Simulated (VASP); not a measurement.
# Y2Pd (Fm-3m) in VASP: a series of runs

The runs below take Y2Pd through single point, relaxation of cell and atoms, with PBE.

Program: VASP 6.6.1. These are calculated values, not measurements. Logs are shortened: lines on timing, memory, paths and dates and some standing lists are left out, and cuts for length are marked.

### 1 The cell of the first run

The structure is cubic, space group Fm-3m (No. 225). The conventional cell has a = 6.937 Å, b = 6.937 Å, c = 6.937 Å, α = 90.00°, β = 90.00°, γ = 90.00°. Y (site symmetry -43m) has 4 Pd at 3.00 Å and 6 Y at 3.47 Å within 4.0 Å. Within 4.0 Å of Pd (site symmetry m-3m) lie 8 Y at 3.00 Å.

### 2 Single point, PBE

The input, INCAR:

```
SYSTEM = Y2Pd
PREC     = Accurate       ! precision mode
ENCUT    = 520            ! plane-wave cutoff, eV
EDIFF    = 1E-7           ! SCF threshold, eV
ISMEAR   = 0              ! smearing method
SIGMA    = 0.1            ! smearing width, eV
LREAL    = .FALSE.        ! projectors in reciprocal space
LASPH    = .TRUE.         ! aspherical terms in the spheres
NELM     = 100            ! most SCF steps
ALGO     = Normal         ! electronic algorithm
ISIF     = 2              ! what is computed and relaxed
LWAVE    = .FALSE.        ! write WAVECAR
LCHARG   = .TRUE.         ! write CHGCAR
GGA      = PE             ! functional
LELF     = .TRUE.         ! ELF
LVHAR    = .TRUE.       
NBANDS   = 23             ! bands
```

The input, KPOINTS:

```
regular mesh
0
G
  10 10 10
  0 0 0
```

The input, POSCAR:

```
Y2Pd
1.0
    0.0000000000      3.4686788356      3.4686788356
    3.4686788356      0.0000000000      3.4686788356
    3.4686788356      3.4686788356      0.0000000000
Y Pd
2 1
Direct
    0.2500000000      0.2500000000      0.2500000000
    0.7500000000      0.7500000000      0.7500000000
    0.0000000000      0.0000000000      0.0000000000
```

Potentials or basis: VASP PAW PBE potentials, release 64 (Y_sv, Pd).

Started as:

```
cat potpaw_PBE.64/Y_sv/POTCAR potpaw_PBE.64/Pd/POTCAR > POTCAR
mpirun -np 1 vasp_std > vasp.out
```

OUTCAR:

```text
SYSTEM = Y2Pd
   PREC = Accurate
   ENCUT = 520
   EDIFF = 1E-7
   ISMEAR = 0
   LREAL = .FALSE.
   LASPH = .TRUE.
   NELM = 100
   ISIF = 2
   GGA = PE

 ion  position               nearest neighbor table
   1  0.250  0.250  0.250-   3 3.00   3 3.00   3 3.00   3 3.00   2 3.47   2 3.47   2 3.47   2 3.47
                             2 3.47   2 3.47
   2  0.750  0.750  0.750-   3 3.00   3 3.00   3 3.00   3 3.00   1 3.47   1 3.47   1 3.47   1 3.47
                             1 3.47   1 3.47
   3  0.000  0.000  0.000-   2 3.00   2 3.00   2 3.00   1 3.00   1 3.00   1 3.00   2 3.00   1 3.00

  LATTYP: Found a face centered cubic cell.
 ALAT       =     6.9373576712

  Lattice vectors:

 A1 = (   0.0000000000,   3.4686788356,   3.4686788356)
 A2 = (   3.4686788356,   0.0000000000,   3.4686788356)
 A3 = (   3.4686788356,   3.4686788356,   0.0000000000)

Analysis of symmetry for initial positions (statically):
=====================================================================
 Subroutine PRICEL returns:
 Original cell was already a primitive cell.

 Routine SETGRP: Setting up the symmetry group for a
 face centered cubic supercell.

 Subroutine GETGRP returns: Found 48 space group operations
 (whereof 48 operations were pure point group operations)
 out of a pool of 48 trial point group operations.

The static configuration has the point symmetry O_h .

Analysis of symmetry for dynamics (positions and initial velocities):
=====================================================================
 Subroutine PRICEL returns:
 Original cell was already a primitive cell.

 Routine SETGRP: Setting up the symmetry group for a
 face centered cubic supercell.

 Subroutine GETGRP returns: Found 48 space group operations
 (whereof 48 operations were pure point group operations)
 out of a pool of 48 trial point group operations.

The dynamic configuration has the point symmetry O_h .

 Subroutine INISYM returns: Found 48 space group operations
 (whereof 48 operations are pure point group operations),
 and found     1 'primitive' translations

----------------------------------------------------------------------------------------

                                     Primitive cell

  volume of cell :      83.4684

  direct lattice vectors                    reciprocal lattice vectors
     0.000000000  3.468678836  3.468678836    -0.144147101  0.144147101  0.144147101
     3.468678836  0.000000000  3.468678836     0.144147101 -0.144147101  0.144147101
     3.468678836  3.468678836  0.000000000     0.144147101  0.144147101 -0.144147101

  length of vectors
     4.905452653  4.905452653  4.905452653     0.249670103  0.249670103  0.249670103

  position of ions in fractional coordinates (direct lattice)
     0.250000000  0.250000000  0.250000000
     0.750000000  0.750000000  0.750000000
     0.000000000  0.000000000  0.000000000

  ion indices of the primitive-cell ions
   primitive index   ion index
                 1           1
                 2           2
                 3           3

----------------------------------------------------------------------------------------

 KPOINTS: regular mesh

Automatic generation of k-mesh.
 Grid dimensions read from file:
 generate k-points for:   10   10   10

 Generating k-lattice:

  Cartesian coordinates                     Fractional coordinates (reciprocal lattice)
    -0.014414710  0.014414710  0.014414710     0.100000000  0.000000000  0.000000000
     0.014414710 -0.014414710  0.014414710     0.000000000  0.100000000  0.000000000
     0.014414710  0.014414710 -0.014414710     0.000000000  0.000000000  0.100000000

  Length of vectors
     0.024967010  0.024967010  0.024967010

  Shift w.r.t. Gamma in fractional coordinates (k-lattice)
     0.000000000  0.000000000  0.000000000

 Subroutine IBZKPT returns following result:
 ===========================================

 Found     47 irreducible k-points:

 Following reciprocal coordinates:
            Coordinates               Weight
  0.000000  0.000000  0.000000      1.000000
  0.100000  0.000000  0.000000      8.000000
  0.200000  0.000000  0.000000      8.000000
  0.300000  0.000000  0.000000      8.000000
  0.400000  0.000000  0.000000      8.000000
  0.500000  0.000000  0.000000      4.000000
[... 16 lines left out ...]
  0.300000  0.300000  0.000000      6.000000
  0.400000  0.300000  0.000000     24.000000
 [... further k-points ...]
   k-points           NKPTS =     47   k-points in BZ     NKDIM =     47   number of bands    NBANDS=     23
   number of dos      NEDOS =    301   number of ions     NIONS =      3
   total plane-waves  NPLWV =  46656
   dimension x,y,z NGX =    36 NGY =   36 NGZ =   36
   dimension x,y,z NGXF=    72 NGYF=   72 NGZF=   72
   ions per type =               2   1
   NGX,Y,Z   is equivalent  to a cutoff of  12.20, 12.20, 12.20 a.u.
   NGXF,Y,Z  is equivalent  to a cutoff of  24.40, 24.40, 24.40 a.u.
 SYSTEM =  Y2Pd
   PREC   = accura    normal or accurate (medium, high low for compatibility)
   ISTART =      0    job   : 0-new  1-cont  2-samecut
   ICHARG =      2    charge: 1-file 2-atom 10-const
   ISPIN  =      1    spin polarized calculation?
   LNONCOLLINEAR =      F non collinear calculations
   LSORBIT =      F    spin-orbit coupling
   LASPH  =      T    aspherical Exc in radial PAW
   ENCUT  =  520.0 eV  38.22 Ry    6.18 a.u.   9.12  9.12  9.12*2*pi/ulx,y,z
   NELM   =    100;   NELMIN=  2; NELMDL= -5     # of ELM steps
   EDIFF  = 0.1E-06   stopping-criterion for ELM
   LREAL  =      F    real-space projection
   EDIFFG = 0.1E-05   stopping-criterion for IOM
   NSW    =      0    number of steps for IOM
   IBRION =     -1    ionic relax: 0-MD 1-quasi-New 2-CG
   NFREE  =      0    steps in history (QN), initial steepest desc. (CG)
   ISIF   =      2    stress and relaxation
   ISYM   =      2    0-nonsym 1-usesym 2-fastsym
   POTIM  = 0.5000    time-step for ionic-motion
   TEBEG  =    0.0;   TEEND  =   0.0 temperature during run
   PSTRESS=    0.0 pullay stress
   NELECT =      32.0000    total number of electrons
   NUPDOWN=      -1.0000    fix difference up-down
   EMIN   =  10.00;   EMAX   =-10.00  energy-range for DOS
   EFERMI =   0.00;   METHOD = LEGACY
   ISMEAR =     0;   SIGMA  =   0.10  broadening in eV -4-tet -1-fermi 0-gaus
   EFERMI_NEDOS =   21; number of points for ismear=-14 and -15
   IALGO  =     38    algorithm
   IMIX   =      4    mixing-type and parameters
     AMIX     =   0.40;   BMIX     =  1.00
     AMIX_MAG =   1.60;   BMIX_MAG =  1.00
  volume/ion in A,a.u.               =      27.82       187.76
  Fermi-wavevector in a.u.,A,eV,Ry     =   1.189280  2.247413 19.243898  1.414387
  Thomas-Fermi vector in A             =   2.325391
   LORBIT       =      0    0 simple, 1 ext, 2 COOP (PROOUT), +10 PAW based schemes
   GGA     = PE    functional components
   LHFCALC =     F    Hartree Fock is set to
   AEXX    =    0.0000 exact exchange contribution
   IVDW    =     0    specifies the selected vdW correction
   LEPSILON=     F    determine dielectric tensor
   LRPA    =     F    only Hartree local field effects (RPA)
 non-spin polarized calculation
 Gauss-broadening in eV      SIGMA  =   0.10
  energy-cutoff  :      520.00
  volume of cell :       83.47
 maximum number of plane-waves:      2272
   NGX = 19   NGY = 19   NGZ = 19

 number of electron      32.0000004 magnetization

 Free energy of the ion-electron system (eV)
  ---------------------------------------------------
  ext. energy  EPLUGINS =         0.00000000
  ---------------------------------------------------
  free energy    TOTEN  =       -19.48956908 eV

  energy without entropy =      -19.47337041  energy(sigma->0) =      -19.48146975

 E-fermi :   4.2729     XC(G=0):  -9.8593

 val. band max:        4.2637566752   @ k =  -0.3000   0.5000   0.2000
 cond. band min:       4.2802629363   @ k =   0.4000   0.2000   0.1000
 fundamental gap:      0.0165062611
 Fermi energy:         4.2729068834

 k-point     1 :       0.0000    0.0000    0.0000
  band No.  band energies     occupation
      1     -38.8308      2.00000
      2     -38.7350      2.00000
      3     -18.9298      2.00000
      4     -18.9298      2.00000
      5     -18.9298      2.00000
      6     -18.6140      2.00000
[... 15 lines left out ...]
     22       8.8031      0.00000
     23       8.9903      0.00000

 k-point     2 :       0.1000    0.0000    0.0000
  band No.  band energies     occupation
      1     -38.8284      2.00000
      2     -38.7373      2.00000
      3     -18.9230      2.00000
      4     -18.9226      2.00000
      5     -18.9226      2.00000
      6     -18.6249      2.00000
[... 15 lines left out ...]
     22       8.6276      0.00000
     23       9.2791      0.00000

 k-point     3 :       0.2000    0.0000    0.0000
  band No.  band energies     occupation
      1     -38.8214      2.00000
      2     -38.7440      2.00000
      3     -18.9036      2.00000
      4     -18.9015      2.00000
      5     -18.9015      2.00000
      6     -18.6550      2.00000
[... 15 lines left out ...]
     22       8.1381      0.00000
     23       8.7060      0.00000

 k-point     4 :       0.3000    0.0000    0.0000
  band No.  band energies     occupation
      1     -38.8105      2.00000
      2     -38.7544      2.00000
      3     -18.8740      2.00000
      4     -18.8682      2.00000
      5     -18.8682      2.00000
      6     -18.6978      2.00000
[... 15 lines left out ...]
     22       7.4530      0.00000
     23       7.9830      0.00000

 k-point     5 :       0.4000    0.0000    0.0000
  band No.  band energies     occupation
      1     -38.7970      2.00000
      2     -38.7676      2.00000
      3     -18.8366      2.00000
      4     -18.8257      2.00000
      5     -18.8257      2.00000
      6     -18.7455      2.00000
[... 434 lines left out ...]
 k-point    22 :      -0.2000    0.2000    0.0000
  band No.  band energies     occupation
      1     -38.8081      2.00000
      2     -38.7567      2.00000
      3     -18.9614      2.00000
      4     -18.8148      2.00000
      5     -18.8122      2.00000
      6     -18.7569      2.00000
[... 15 lines left out ...]
     22       7.4926      0.00000
     23       7.6929      0.00000

 k-point    23 :       0.3000    0.3000    0.0000
  band No.  band energies     occupation
      1     -38.8090      2.00000
      2     -38.7555      2.00000
      3     -18.9570      2.00000
      4     -18.9570      2.00000
      5     -18.8943      2.00000
      6     -18.6797      2.00000
[... 15 lines left out ...]
     22       7.0518      0.00000
     23       8.7716      0.00000

 k-point    24 :       0.4000    0.3000    0.0000
  band No.  band energies     occupation
      1     -38.8028      2.00000
      2     -38.7614      2.00000
      3     -18.9561      2.00000
      4     -18.9544      2.00000
      5     -18.9488      2.00000
      6     -18.6268      2.00000
[... 15 lines left out ...]
     22       6.8412      0.00000
     23       8.4755      0.00000

 [... further k-points ...]
[... 5 lines left out ...]
  --------------------------------------------------------------------------------------
  -------------------------------------------------------------------------------------
  Total       -0.0601931     -0.0601931     -0.0601931      0.0000000      0.0000000     -0.0000000
  in kB       -1.1554066     -1.1554066     -1.1554066      0.0000000      0.0000000     -0.0000000
  external PRESSURE =      -1.1554066 kB  Pullay stress =       0.0000000 kB

 VOLUME and BASIS-vectors are now :
 -----------------------------------------------------------------------------
  energy-cutoff  :      520.00
  volume of cell :       83.47
      direct lattice vectors                 reciprocal lattice vectors
     0.000000000  3.468678836  3.468678836    -0.144147101  0.144147101  0.144147101
     3.468678836  0.000000000  3.468678836     0.144147101 -0.144147101  0.144147101
     3.468678836  3.468678836  0.000000000     0.144147101  0.144147101 -0.144147101

 POSITION                                       TOTAL-FORCE (eV/Angst)
 -----------------------------------------------------------------------------------
      1.73434      1.73434      1.73434        -0.000000     -0.000000     -0.000000
      5.20302      5.20302      5.20302         0.000000      0.000000      0.000000
      0.00000      0.00000      0.00000        -0.000000      0.000000      0.000000
 -----------------------------------------------------------------------------------
    total drift:                                0.000000      0.000000      0.000000

  FREE ENERGIE OF THE ION-ELECTRON SYSTEM (eV)
  ---------------------------------------------------
  free  energy   TOTEN  =       -19.4895690840 eV

  energy  without entropy=      -19.4733704101  energy(sigma->0) =      -19.48146975
```

Run time: 85 s. Hardware: 1 thread of Intel Xeon Platinum 8259CL at 2.50GHz (Skylake/Cascade Lake), shared host; peak memory 0.27 GiB.

What came out:

```yaml
Free_energy: -19.4896 eV
Pressure: -0.1 GPa
Band_gap_on_the_k_mesh: zero (band 16 reaches 4.59 eV, above the bottom of band 17 at 3.37 eV)
```

### 3 Relaxation of cell and atoms, PBE

This run uses another cell than the first one, of 33.00 Å³/atom, 1.186 times its volume.

The input, INCAR:

```
SYSTEM = Y2Pd
PREC     = Accurate       ! precision mode
ENCUT    = 600            ! plane-wave cutoff, eV
EDIFF    = 1E-7           ! SCF threshold, eV
ISMEAR   = 0              ! smearing method
SIGMA    = 0.1            ! smearing width, eV
LREAL    = .FALSE.        ! projectors in reciprocal space
LASPH    = .TRUE.         ! aspherical terms in the spheres
NELM     = 100            ! most SCF steps
ALGO     = Normal         ! electronic algorithm
ISIF     = 3              ! what is computed and relaxed
LWAVE    = .FALSE.        ! write WAVECAR
LCHARG   = .FALSE.        ! write CHGCAR
GGA      = PE             ! functional
IBRION   = 2              ! ionic algorithm
NSW      = 80             ! ionic steps
EDIFFG   = -0.01          ! ionic threshold
```

KPOINTS is that of step 2.

The input, POSCAR:

```
Y2Pd
1.0
    0.0000000000      3.6718532159      3.6718532159
    3.6718532159      0.0000000000      3.6718532159
    3.6718532159      3.6718532159      0.0000000000
Y Pd
2 1
Direct
    0.2500000000      0.2500000000      0.2500000000
    0.7500000000      0.7500000000      0.7500000000
    0.0000000000      0.0000000000      0.0000000000
```

Potentials or basis: VASP PAW PBE potentials, release 64 (Y_sv, Pd).

Started as:

```
cat potpaw_PBE.64/Y_sv/POTCAR potpaw_PBE.64/Pd/POTCAR > POTCAR
mpirun -np 1 vasp_std > vasp.out
```

Run time: 7.3 min. Hardware: 1 thread of Intel Xeon Platinum 8259CL at 2.50GHz (Skylake/Cascade Lake), shared host; peak memory 0.38 GiB.

The run converged. Its results:

```
Free energy                            : -19.4908 eV
Relaxed volume                         : 27.77 Å³/atom
Relaxed cell                           : a = 4.902 Å, b = 4.902 Å, c = 4.902 Å, α = 60.00°, β = 60.00°, γ = 60.00°
Space group after relaxing (to 0.05 Å) : Fm-3m (No. 225)
Energy gained by relaxing              : 141.1 meV/atom
Ionic steps                            : 3
Pressure after relaxing                : 0.0 GPa
Band gap on the k mesh                 : zero (band 16 reaches 4.61 eV, above the bottom of band 17 at 3.38 eV)
```

Step by step:
| step | energy change (eV) | largest force (eV/Å) | pressure (GPa) | volume (Å³) |
| --- | --- | --- | --- | --- |
| 1 | 0.0000 | 0.0000 | -7.48 | 99.01 |
| 2 | -0.3651 | 0.0000 | 4.08 | 78.53 |
| 3 | -0.4234 | 0.0000 | 0.02 | 83.30 |

Final structure:
```
Y Pd
1.0
     0.00000    3.46635    3.46635
     3.46635    0.00000    3.46635
     3.46635    3.46635    0.00000
Y Pd
2 1
Direct
  0.25000 0.25000 0.25000
  0.75000 0.75000 0.75000
  0.00000 0.00000 0.00000
```

Levels at points of the mesh, in eV from the Fermi level:
| k point | band 14 | band 15 | band 16 | band 17 | band 18 | band 19 |
| --- | --- | --- | --- | --- | --- | --- |
| (0.00, 0.00, 0.00) | -3.36 | -0.91 | -0.91 | -0.91 | 0.63 | 0.63 |
| (0.50, 0.00, 0.00) | -3.10 | -2.12 | 0.24 | 0.24 | 1.61 | 1.61 |
| (0.50, 0.50, 0.00) | -2.55 | -2.40 | 0.12 | 0.23 | 1.07 | 1.55 |

Caveat: the volume moved by over 15 % at a fixed basis, so the end points are rough.
